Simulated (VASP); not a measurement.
# Li5Sn2 (R-3m) in VASP: further runs

Li5Sn2 is run at these levels: r2SCAN+D3(BJ); tasks: single point.

Program: VASP 6.6.1. These are calculated values, not measurements. Logs are shortened: lines on timing, memory, paths and dates and some standing lists are left out, and cuts for length are marked.

### 1 The cell of the first run

The structure is trigonal, space group R-3m (No. 166). Conventional cell: a = 4.669 Å, b = 4.669 Å, c = 19.534 Å, α = 90.00°, β = 90.00°, γ = 120.00°. Within 3.8 Å of Li (site symmetry -3m) lie 8 Li at 2.85 Å and 6 Sn at 3.26 Å. Within 3.6 Å of Li (site symmetry 3m) lie 4 Sn at 2.74 to 2.84 Å and 10 Li at 2.74 to 3.32 Å. Within 3.6 Å of Li (site symmetry 3m) lie 8 Li at 2.74 to 3.32 Å and 6 Sn at 2.88 to 3.26 Å. Sn (site symmetry 3m) has 13 Li at 2.74 to 3.26 Å and 1 Sn at 2.86 Å within 3.6 Å.

### 2 Single point, r2SCAN+D3(BJ)

File POSCAR:

```
Li5Sn2
1.0
    2.3346563880      1.3479144941      6.5114256221
   -2.3346563880      1.3479144941      6.5114256221
    0.0000000000     -2.6958289881      6.5114256221
Li Sn
5 2
Direct
    0.5000000000      0.5000000000      0.5000000000
    0.2135892922      0.2135892922      0.2135892922
    0.7864107078      0.7864107078      0.7864107078
    0.3540733038      0.3540733038      0.3540733038
    0.6459266962      0.6459266962      0.6459266962
    0.0732726485      0.0732726485      0.0732726485
    0.9267273515      0.9267273515      0.9267273515
```

File INCAR.step1:

```
ALGO = Normal ; EDIFF = 1E-5
ENCUT = 830 ; GGA = PE
GGA_COMPAT = F ; ISMEAR = 0
LASPH = T ; LCHARG = F
LREAL = F ; LWAVE = T
NBANDS = 30 ; NELM = 120
PREC = Accurate ; SIGMA = 0.1
```

File INCAR.step2:

```
ALGO = Normal ; EDIFF = 1E-6
ENCUT = 830 ; GGA_COMPAT = F
ISIF = 2 ; ISMEAR = 0
ISTART = 1 ; IVDW = 12
LASPH = T ; LCHARG = F
LMIXTAU = T ; LREAL = F
LWAVE = F ; METAGGA = R2SCAN
NBANDS = 30 ; NELM = 120
PREC = Accurate ; SIGMA = 0.1
VDW_A1 = 0.49484001 ; VDW_A2 = 5.73083694
VDW_S6 = 1.0 ; VDW_S8 = 0.78981345
```

File KPOINTS:

```
k-points
0
Gamma
  5 5 5
```

Potentials or basis: VASP PAW PBE potentials, release 64 (Li_sv, Sn_d).

Run with:

```console
> cat potpaw_PBE.64/Li_sv/POTCAR potpaw_PBE.64/Sn_d/POTCAR > POTCAR
> cp INCAR.step1 INCAR
> mpirun -np 1 vasp_std > vasp.out
> cp INCAR.step2 INCAR
> mpirun -np 1 vasp_std > vasp.out
```

OUTCAR:

```text
EDIFF = 1E-6
   ENCUT = 830
   ISIF = 2
   ISMEAR = 0
   ISTART = 1
   IVDW = 12
   LASPH = T
   LREAL = F
   METAGGA = R2SCAN
   NELM = 120
   PREC = Accurate
 IVDW          = 12

 ion  position               nearest neighbor table
   1  0.500  0.500  0.500-
   2  0.214  0.214  0.214-   6 2.74   7 2.84   7 2.84   7 2.84
   3  0.786  0.786  0.786-   7 2.74   6 2.84   6 2.84   6 2.84
   4  0.354  0.354  0.354-   6 2.88   6 2.88   6 2.88
   5  0.646  0.646  0.646-   7 2.88   7 2.88   7 2.88
   6  0.073  0.073  0.073-   2 2.74   3 2.84   3 2.84   3 2.84   7 2.86   4 2.88   4 2.88   4 2.88

   7  0.927  0.927  0.927-   3 2.74   2 2.84   2 2.84   2 2.84   6 2.86   5 2.88   5 2.88   5 2.88

  LATTYP: Found a trigonal (rhomboedric) cell.
 ALAT       =     7.0474220510
 COS(alpha) =     0.7805096783

  Lattice vectors:

 A1 = (   2.3346563880,   1.3479144941,   6.5114256221)
 A2 = (  -2.3346563880,   1.3479144941,   6.5114256221)
 A3 = (   0.0000000000,  -2.6958289881,   6.5114256221)

Analysis of symmetry for initial positions (statically):
=====================================================================
 Subroutine PRICEL returns:
 Original cell was already a primitive cell.

 Routine SETGRP: Setting up the symmetry group for a
 trigonal (rhombohedral) supercell.

 Subroutine GETGRP returns: Found 12 space group operations
 (whereof 12 operations were pure point group operations)
 out of a pool of 12 trial point group operations.

The static configuration has the point symmetry D_3d.

Analysis of symmetry for dynamics (positions and initial velocities):
=====================================================================
 Subroutine PRICEL returns:
 Original cell was already a primitive cell.

 Routine SETGRP: Setting up the symmetry group for a
 trigonal (rhombohedral) supercell.

 Subroutine GETGRP returns: Found 12 space group operations
 (whereof 12 operations were pure point group operations)
 out of a pool of 12 trial point group operations.

The dynamic configuration has the point symmetry D_3d.

 Subroutine INISYM returns: Found 12 space group operations
 (whereof 12 operations are pure point group operations),
 and found     1 'primitive' translations

----------------------------------------------------------------------------------------

                                     Primitive cell

  volume of cell :     122.9455

[... 96 lines left out ...]
   IBRION =     -1    ionic relax: 0-MD 1-quasi-New 2-CG
   NFREE  =      0    steps in history (QN), initial steepest desc. (CG)
   ISIF   =      2    stress and relaxation
   ISYM   =      2    0-nonsym 1-usesym 2-fastsym
   POTIM  = 0.5000    time-step for ionic-motion
   TEBEG  =    0.0;   TEEND  =   0.0 temperature during run
   PSTRESS=    0.0 pullay stress
   NELECT =      43.0000    total number of electrons
   NUPDOWN=      -1.0000    fix difference up-down
   EMIN   =  10.00;   EMAX   =-10.00  energy-range for DOS
   EFERMI =   0.00;   METHOD = LEGACY
   ISMEAR =     0;   SIGMA  =   0.10  broadening in eV -4-tet -1-fermi 0-gaus
   EFERMI_NEDOS =   21; number of points for ismear=-14 and -15
   IALGO  =     38    algorithm
   IMIX   =      4    mixing-type and parameters
     AMIX     =   0.40;   BMIX     =  1.00
     AMIX_MAG =   1.60;   BMIX_MAG =  1.00
  volume/ion in A,a.u.               =      17.56       118.53
  Fermi-wavevector in a.u.,A,eV,Ry     =   1.153436  2.179678 18.101384  1.330414
  Thomas-Fermi vector in A             =   2.290080
   LORBIT       =      0    0 simple, 1 ext, 2 COOP (PROOUT), +10 PAW based schemes
   METAGGA = R2SCAN    functional components
   LHFCALC =     F    Hartree Fock is set to
   AEXX    =    0.0000 exact exchange contribution
   IVDW    =    12    specifies the selected vdW correction
   LEPSILON=     F    determine dielectric tensor
   LRPA    =     F    only Hartree local field effects (RPA)
 non-spin polarized calculation
 Gauss-broadening in eV      SIGMA  =   0.10
  energy-cutoff  :      830.00
  volume of cell :      122.95
 maximum number of plane-waves:      6694
 NGX is ok and might be reduce to    70
   NGX = 33   NGY = 33   NGZ = 33

 number of electron      43.0000001 magnetization

 Free energy of the ion-electron system (eV)
  ---------------------------------------------------
  ext. energy  EPLUGINS =         0.00000000
  ---------------------------------------------------
  free energy    TOTEN  =       -64.57119838 eV

  energy without entropy =      -64.55602082  energy(sigma->0) =      -64.56360960

 E-fermi :   4.5876     XC(G=0):  -9.6392

 val. band max:        4.5714004659   @ k =  -0.4000   0.4000   0.2000
 cond. band min:       4.5929027586   @ k =   0.4000   0.2000   0.2000
 fundamental gap:      0.0215022926
 Fermi energy:         4.5875800205

 k-point     1 :       0.0000    0.0000    0.0000
  band No.  band energies     occupation
      1     -43.9077      2.00000
      2     -43.6002      2.00000
      3     -43.5782      2.00000
      4     -43.2725      2.00000
      5     -43.2679      2.00000
      6     -17.2057      2.00000
[... 616 lines left out ...]
     29       9.3629      0.00000
     30      10.3072      0.00000

------------------------ aborting loop because EDIFF is reached ----------------------------------------

 Edisp (eV)   -0.93207

 E8    (eV) :    -0.3267

  FORCE on cell =-STRESS in cart. coord.  units (eV):
  Direction    XX          YY          ZZ          XY          YZ          ZX
  --------------------------------------------------------------------------------------
  -------------------------------------------------------------------------------------
  Total      -0.45090    -0.45090    -0.19340     0.00000    -0.00000     0.00000
  in kB      -5.87593    -5.87593    -2.52035     0.00000    -0.00000     0.00000
  external pressure =       -4.76 kB  Pullay stress =        0.00 kB

 VOLUME and BASIS-vectors are now :
 -----------------------------------------------------------------------------
  energy-cutoff  :      830.00
  volume of cell :      122.95
      direct lattice vectors                 reciprocal lattice vectors
     2.334656388  1.347914494  6.511425622     0.214164278  0.123647804  0.051192066
    -2.334656388  1.347914494  6.511425622    -0.214164278  0.123647804  0.051192066
     0.000000000 -2.695828988  6.511425622     0.000000000 -0.247295607  0.051192066

 POSITION                                       TOTAL-FORCE (eV/Angst)
 -----------------------------------------------------------------------------------
      0.00000      0.00000      9.76714         0.000000     -0.000000      0.000000
      0.00000      0.00000      4.17231         0.000000     -0.000000     -0.023641
      0.00000      0.00000     15.36196         0.000000      0.000000      0.023641
      0.00000      0.00000      6.91657         0.000000     -0.000000     -0.015323
      0.00000      0.00000     12.61771         0.000000      0.000000      0.015323
      0.00000      0.00000      1.43133         0.000000      0.000000      0.015425
      0.00000      0.00000     18.10295         0.000000     -0.000000     -0.015425
 -----------------------------------------------------------------------------------
    total drift:                                0.000000     -0.000000      0.000000

  FREE ENERGIE OF THE ION-ELECTRON SYSTEM (eV)
  ---------------------------------------------------
  free  energy   TOTEN  =       -65.5032692520 eV

  energy  without entropy=      -65.4880916949  energy(sigma->0) =      -65.49568047
```

Run time: 20 min. Hardware: 1 thread of Intel Xeon 6975P-C (Granite Rapids), shared host; peak memory 0.81 GiB.

What came out:

```yaml
Free_energy: -65.5033 eV
Pressure: -0.5 GPa
Largest_force: 0.024 eV/Å
Band_gap_on_the_k_mesh: zero (an odd number of electrons rules out a gap without spin polarisation)
Dispersion_energy_per_atom: -0.133 eV
```

Forces in eV/Å, atoms in the order of the input:
```
Li   0.000  0.000  0.000
Li   0.000  0.000 -0.024
Li   0.000  0.000  0.024
Li   0.000  0.000 -0.015
Li   0.000  0.000  0.015
Sn   0.000  0.000  0.015
Sn   0.000  0.000 -0.015
```

Caveat: three body term missing; the PAW data sets were made with another functional, which shifts forces and pressure a little; spin-orbit coupling is left out, which moves the levels of the heavy elements.

(Part 1 of 2 ends here.)

The gap in the log of VASP goes by the Fermi energy; the results here count the filled bands.